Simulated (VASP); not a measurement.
# SnO2 (Fm-3m) in VASP: a series of runs

Runs on SnO2. Level: PBE. Tasks: mossbauer.

All numbers are computed with VASP 6.6.1; they aren't measurements. Logs are shortened: lines on timing, memory, paths and dates and some standing lists are left out, and cuts for length are marked.

## Step 1: The structure

Symmetry: Fm-3m, No. 225, cubic system. Conventional cell: a = 5.148 Å, b = 5.148 Å, c = 5.148 Å, α = 90.00°, β = 90.00°, γ = 90.00°. Sn (site symmetry m-3m) has 8 O at 2.23 Å as nearest neighbours. O (site symmetry -43m) is surrounded by 4 Sn at 2.23 Å.

Measurements of this composition are mostly on another form, of space group No. 136.

## Step 2: Mossbauer, PBE

Contents of INCAR:

```
SYSTEM = SnO2
GGA = PE
PREC = Accurate
ENCUT = 600
EDIFF = 1E-7
LREAL = .FALSE.
LASPH = .TRUE.
ALGO = Normal
NELM = 120
LWAVE = .FALSE.
LCHARG = .FALSE.
ISMEAR = 0
SIGMA = 0.02
KPAR = 2
LEFG = .TRUE.
QUAD_EFG = -132 -25.58
```

Contents of KPOINTS:

```
k-points
0
Gamma
  8 8 8
```

Contents of POSCAR:

```
SnO2
1.0
    0.0000000000      2.5741500000      2.5741500000
    2.5741500000      0.0000000000      2.5741500000
    2.5741500000      2.5741500000      0.0000000000
Sn O
1 2
Direct
    0.0000000000      0.0000000000      0.0000000000
    0.7500000000      0.7500000000      0.7500000000
    0.2500000000      0.2500000000      0.2500000000
```

Potentials or basis: VASP PAW PBE potentials, release 64 (Sn_d, O).

The run is started by

```sh
cat potpaw_PBE.64/Sn_d/POTCAR potpaw_PBE.64/O/POTCAR > POTCAR
mpirun -np 2 vasp_std > vasp.out
```

OUTCAR:

```text
SYSTEM = SnO2
   GGA = PE
   PREC = Accurate
   ENCUT = 600
   EDIFF = 1E-7
   LREAL = .FALSE.
   LASPH = .TRUE.
   NELM = 120
   ISMEAR = 0

 ion  position               nearest neighbor table
   1  0.000  0.000  0.000-   2 2.23   3 2.23   2 2.23   2 2.23   2 2.23   3 2.23   3 2.23   3 2.23

   2  0.750  0.750  0.750-   1 2.23   1 2.23   1 2.23   1 2.23
   3  0.250  0.250  0.250-   1 2.23   1 2.23   1 2.23   1 2.23

  LATTYP: Found a face centered cubic cell.
 ALAT       =     5.1483000000

  Lattice vectors:

 A1 = (   0.0000000000,   2.5741500000,   2.5741500000)
 A2 = (   2.5741500000,   0.0000000000,   2.5741500000)
 A3 = (   2.5741500000,   2.5741500000,   0.0000000000)

Analysis of symmetry for initial positions (statically):
=====================================================================
 Subroutine PRICEL returns:
 Original cell was already a primitive cell.

 Routine SETGRP: Setting up the symmetry group for a
 face centered cubic supercell.

 Subroutine GETGRP returns: Found 48 space group operations
 (whereof 48 operations were pure point group operations)
 out of a pool of 48 trial point group operations.

The static configuration has the point symmetry O_h .

Analysis of symmetry for dynamics (positions and initial velocities):
=====================================================================
 Subroutine PRICEL returns:
 Original cell was already a primitive cell.

 Routine SETGRP: Setting up the symmetry group for a
 face centered cubic supercell.

 Subroutine GETGRP returns: Found 48 space group operations
 (whereof 48 operations were pure point group operations)
 out of a pool of 48 trial point group operations.

The dynamic configuration has the point symmetry O_h .

 Subroutine INISYM returns: Found 48 space group operations
 (whereof 48 operations are pure point group operations),
 and found     1 'primitive' translations

----------------------------------------------------------------------------------------

                                     Primitive cell

  volume of cell :      34.1139

  direct lattice vectors                    reciprocal lattice vectors
     0.000000000  2.574150000  2.574150000    -0.194238875  0.194238875  0.194238875
     2.574150000  0.000000000  2.574150000     0.194238875 -0.194238875  0.194238875
     2.574150000  2.574150000  0.000000000     0.194238875  0.194238875 -0.194238875

  length of vectors
     3.640397842  3.640397842  3.640397842     0.336431600  0.336431600  0.336431600

  position of ions in fractional coordinates (direct lattice)
     0.000000000  0.000000000  0.000000000
     0.750000000  0.750000000  0.750000000
     0.250000000  0.250000000  0.250000000

  ion indices of the primitive-cell ions
   primitive index   ion index
                 1           1
                 2           2
                 3           3

----------------------------------------------------------------------------------------

 KPOINTS: k-points

Automatic generation of k-mesh.
 Grid dimensions read from file:
 generate k-points for:    8    8    8

 Generating k-lattice:

  Cartesian coordinates                     Fractional coordinates (reciprocal lattice)
    -0.024279859  0.024279859  0.024279859     0.125000000  0.000000000  0.000000000
     0.024279859 -0.024279859  0.024279859     0.000000000  0.125000000  0.000000000
     0.024279859  0.024279859 -0.024279859     0.000000000  0.000000000  0.125000000

  Length of vectors
     0.042053950  0.042053950  0.042053950

  Shift w.r.t. Gamma in fractional coordinates (k-lattice)
     0.000000000  0.000000000  0.000000000

 Subroutine IBZKPT returns following result:
 ===========================================

 Found     29 irreducible k-points:

 Following reciprocal coordinates:
            Coordinates               Weight
  0.000000  0.000000  0.000000      1.000000
  0.125000  0.000000  0.000000      8.000000
  0.250000  0.000000  0.000000      8.000000
  0.375000  0.000000  0.000000      8.000000
  0.500000  0.000000  0.000000      4.000000
  0.125000  0.125000  0.000000      6.000000
[... 16 lines left out ...]
  0.500000  0.250000  0.125000     48.000000
 -0.375000  0.250000  0.125000     24.000000
 [... further k-points ...]
   k-points           NKPTS =     29   k-points in BZ     NKDIM =     29   number of bands    NBANDS=     17
   number of dos      NEDOS =    301   number of ions     NIONS =      3
   total plane-waves  NPLWV =  27000
   dimension x,y,z NGX =    30 NGY =   30 NGZ =   30
   dimension x,y,z NGXF=    60 NGYF=   60 NGZF=   60
   ions per type =               1   2
   NGX,Y,Z   is equivalent  to a cutoff of  13.70, 13.70, 13.70 a.u.
   NGXF,Y,Z  is equivalent  to a cutoff of  27.40, 27.40, 27.40 a.u.
 SYSTEM =  SnO2
   PREC   = accura    normal or accurate (medium, high low for compatibility)
   ISTART =      0    job   : 0-new  1-cont  2-samecut
   ICHARG =      2    charge: 1-file 2-atom 10-const
   ISPIN  =      1    spin polarized calculation?
   LNONCOLLINEAR =      F non collinear calculations
   LSORBIT =      F    spin-orbit coupling
   LASPH  =      T    aspherical Exc in radial PAW
   ENCUT  =  600.0 eV  44.10 Ry    6.64 a.u.   7.27  7.27  7.27*2*pi/ulx,y,z
   NELM   =    120;   NELMIN=  2; NELMDL= -5     # of ELM steps
   EDIFF  = 0.1E-06   stopping-criterion for ELM
   LREAL  =      F    real-space projection
   EDIFFG = 0.1E-05   stopping-criterion for IOM
   NSW    =      0    number of steps for IOM
   IBRION =     -1    ionic relax: 0-MD 1-quasi-New 2-CG
   NFREE  =      0    steps in history (QN), initial steepest desc. (CG)
   ISIF   =      2    stress and relaxation
   ISYM   =      2    0-nonsym 1-usesym 2-fastsym
   POTIM  = 0.5000    time-step for ionic-motion
   TEBEG  =    0.0;   TEEND  =   0.0 temperature during run

   SCALEE = 1.0000    scale energy and forces
   PSTRESS=    0.0 pullay stress
   NELECT =      26.0000    total number of electrons
   NUPDOWN=      -1.0000    fix difference up-down
   EMIN   =  10.00;   EMAX   =-10.00  energy-range for DOS
   EFERMI =   0.00;   METHOD = LEGACY
   ISMEAR =     0;   SIGMA  =   0.02  broadening in eV -4-tet -1-fermi 0-gaus
   EFERMI_NEDOS =   21; number of points for ismear=-14 and -15
   IALGO  =     38    algorithm
   IMIX   =      4    mixing-type and parameters
     AMIX     =   0.40;   BMIX     =  1.00
     AMIX_MAG =   1.60;   BMIX_MAG =  1.00
  volume/ion in A,a.u.               =      11.37        76.74
  Fermi-wavevector in a.u.,A,eV,Ry     =   1.495393  2.825884 30.425363  2.236201
  Thomas-Fermi vector in A             =   2.607544
   LORBIT       =      0    0 simple, 1 ext, 2 COOP (PROOUT), +10 PAW based schemes
   GGA     = PE    functional components
   LHFCALC =     F    Hartree Fock is set to
   AEXX    =    0.0000 exact exchange contribution
   IVDW    =     0    specifies the selected vdW correction
   LEPSILON=     F    determine dielectric tensor
   LRPA    =     F    only Hartree local field effects (RPA)

   CSHIFT  =0.1000    complex shift for real part using Kramers Kronig

   OMEGAMAX=  -1.0    maximum frequency
 non-spin polarized calculation
 Gauss-broadening in eV      SIGMA  =   0.02
  energy-cutoff  :      600.00
  volume of cell :       34.11
 maximum number of plane-waves:      1158
 NGX is ok and might be reduce to    30
   NGX = 15   NGY = 15   NGZ = 15

 number of electron      25.9999996 magnetization

 Free energy of the ion-electron system (eV)
  ---------------------------------------------------
  ext. energy  EPLUGINS =         0.00000000
  ---------------------------------------------------
  free energy    TOTEN  =       -17.92171951 eV

  energy without entropy =      -17.92163602  energy(sigma->0) =      -17.92167777

 E-fermi :   7.3582     XC(G=0): -11.6627

 val. band max:        7.3445175513   @ k =  -0.2500   0.5000   0.2500
 cond. band min:       8.5992778224   @ k =   0.1250   0.0000   0.0000
 fundamental gap:      1.2547602711
 Fermi energy:         7.3582422261

 k-point     1 :       0.0000    0.0000    0.0000
  band No.  band energies     occupation
      1     -13.2155      2.00000
      2     -13.2155      2.00000
      3     -13.2155      2.00000
      4     -13.0916      2.00000
      5     -13.0916      2.00000
      6     -11.9510      2.00000
[... 9 lines left out ...]
     16      14.3248      0.00000
     17      14.3248      0.00000

 k-point     2 :       0.1250    0.0000    0.0000
  band No.  band energies     occupation
      1     -13.2682      2.00000
      2     -13.2052      2.00000
      3     -13.2052      2.00000
      4     -13.0918      2.00000
      5     -13.0918      2.00000
      6     -11.7981      2.00000
[... 9 lines left out ...]
     16      14.6924      0.00000
     17      14.6924      0.00000

 k-point     3 :       0.2500    0.0000    0.0000
  band No.  band energies     occupation
      1     -13.4094      2.00000
      2     -13.1863      2.00000
      3     -13.1863      2.00000
      4     -13.0860      2.00000
      5     -13.0860      2.00000
      6     -11.3233      2.00000
[... 9 lines left out ...]
     16      15.6574      0.00000
     17      15.6574      0.00000

 k-point     4 :       0.3750    0.0000    0.0000
  band No.  band energies     occupation
      1     -13.5546      2.00000
      2     -13.1780      2.00000
      3     -13.1780      2.00000
      4     -13.0692      2.00000
      5     -13.0692      2.00000
      6     -10.5895      2.00000
[... 9 lines left out ...]
     16      16.8069      0.00000
     17      16.8069      0.00000
[... 343 lines left out ...]
      1     -13.4541      2.00000
      2     -13.2212      2.00000
      3     -13.1496      2.00000
      4     -13.1128      2.00000
      5     -13.0746      2.00000
      6     -10.9751      2.00000
[... 9 lines left out ...]
     16      16.5897      0.00000
     17      16.9001      0.00000

 k-point    23 :       0.5000    0.2500    0.1250
  band No.  band energies     occupation
      1     -13.5045      2.00000
      2     -13.2835      2.00000
      3     -13.1339      2.00000
      4     -13.1098      2.00000
      5     -13.0716      2.00000
      6     -10.2883      2.00000
[... 9 lines left out ...]
     16      17.1961      0.00000
     17      17.5928      0.00000

 k-point    24 :      -0.3750    0.2500    0.1250
  band No.  band energies     occupation
      1     -13.5265      2.00000
      2     -13.3097      2.00000
      3     -13.1323      2.00000
      4     -13.1067      2.00000
      5     -13.0667      2.00000
      6      -9.6375      2.00000
[... 9 lines left out ...]
     16      16.9759      0.00000
     17      18.0381      0.00000

 [... further k-points ...]
[... 5 lines left out ...]
  --------------------------------------------------------------------------------------
  -------------------------------------------------------------------------------------
  Total       -0.0232086     -0.0232086     -0.0232086      0.0000000      0.0000000      0.0000000
  in kB       -1.0900033     -1.0900033     -1.0900033      0.0000000      0.0000000      0.0000000
  external PRESSURE =      -1.0900033 kB  Pullay stress =       0.0000000 kB

 VOLUME and BASIS-vectors are now :
 -----------------------------------------------------------------------------
  energy-cutoff  :      600.00
  volume of cell :       34.11
      direct lattice vectors                 reciprocal lattice vectors
     0.000000000  2.574150000  2.574150000    -0.194238875  0.194238875  0.194238875
     2.574150000  0.000000000  2.574150000     0.194238875 -0.194238875  0.194238875
     2.574150000  2.574150000  0.000000000     0.194238875  0.194238875 -0.194238875

 POSITION                                       TOTAL-FORCE (eV/Angst)
 -----------------------------------------------------------------------------------
      0.00000      0.00000      0.00000         0.000000      0.000000      0.000000
      3.86123      3.86123      3.86123        -0.000000     -0.000000      0.000000
      1.28707      1.28707      1.28707         0.000000      0.000000     -0.000000
 -----------------------------------------------------------------------------------
    total drift:                                0.000000     -0.000000     -0.000000

  FREE ENERGIE OF THE ION-ELECTRON SYSTEM (eV)
  ---------------------------------------------------
  free  energy   TOTEN  =       -17.9217195086 eV

  energy  without entropy=      -17.9216360219  energy(sigma->0) =      -17.92167777

 Electric field gradients (V/A^2)
---------------------------------------------------------------------
 ion       V_xx      V_yy      V_zz      V_xy      V_xz      V_yz
---------------------------------------------------------------------
   1      -0.000     0.000     0.000    -0.001    -0.001    -0.001
   2       0.000     0.000     0.000    -0.001    -0.001    -0.001
   3       0.000     0.000     0.000    -0.001    -0.001    -0.001
---------------------------------------------------------------------

 Electric field gradients after diagonalization (V/A^2)
 (convention: |V_zz| > |V_xx| > |V_yy|)
----------------------------------------------------------------------
 ion       V_xx      V_yy      V_zz     asymmetry (V_yy - V_xx)/ V_zz
----------------------------------------------------------------------
   1       0.001     0.001    -0.002       0.000
   2       0.001     0.001    -0.002       0.000
   3       0.001     0.001    -0.002       0.000
----------------------------------------------------------------------

           NMR quadrupolar parameters

 Cq : quadrupolar parameter    Cq=e*Q*V_zz/h
 eta: asymmetry parameters     (V_yy - V_xx)/ V_zz
 Q  : nuclear electric quadrupole moment in mb (millibarn)
----------------------------------------------------------------------
 ion       Cq(MHz)       eta       Q (mb)
----------------------------------------------------------------------
   1       0.001       0.000    -132.000
   2       0.000       0.000     -25.580
   3       0.000       0.000     -25.580
----------------------------------------------------------------------
```

It took 7.2 s on 2 MPI ranks of Intel Xeon 6975P-C (Granite Rapids), shared host; peak memory 0.16 GiB.

What came out:

* Free energy: -17.9217 eV
* Pressure: -0.1 GPa
* Band gap on the k mesh: none (metal or under the smearing width)

Electric field gradients, principal values (V/Å²):
```
atom    Vxx    Vyy     Vzz
1 Sn  0.001  0.001  -0.002
 2 O  0.001  0.001  -0.002
 3 O  0.001  0.001  -0.002
```

[end of part 1 of 2]
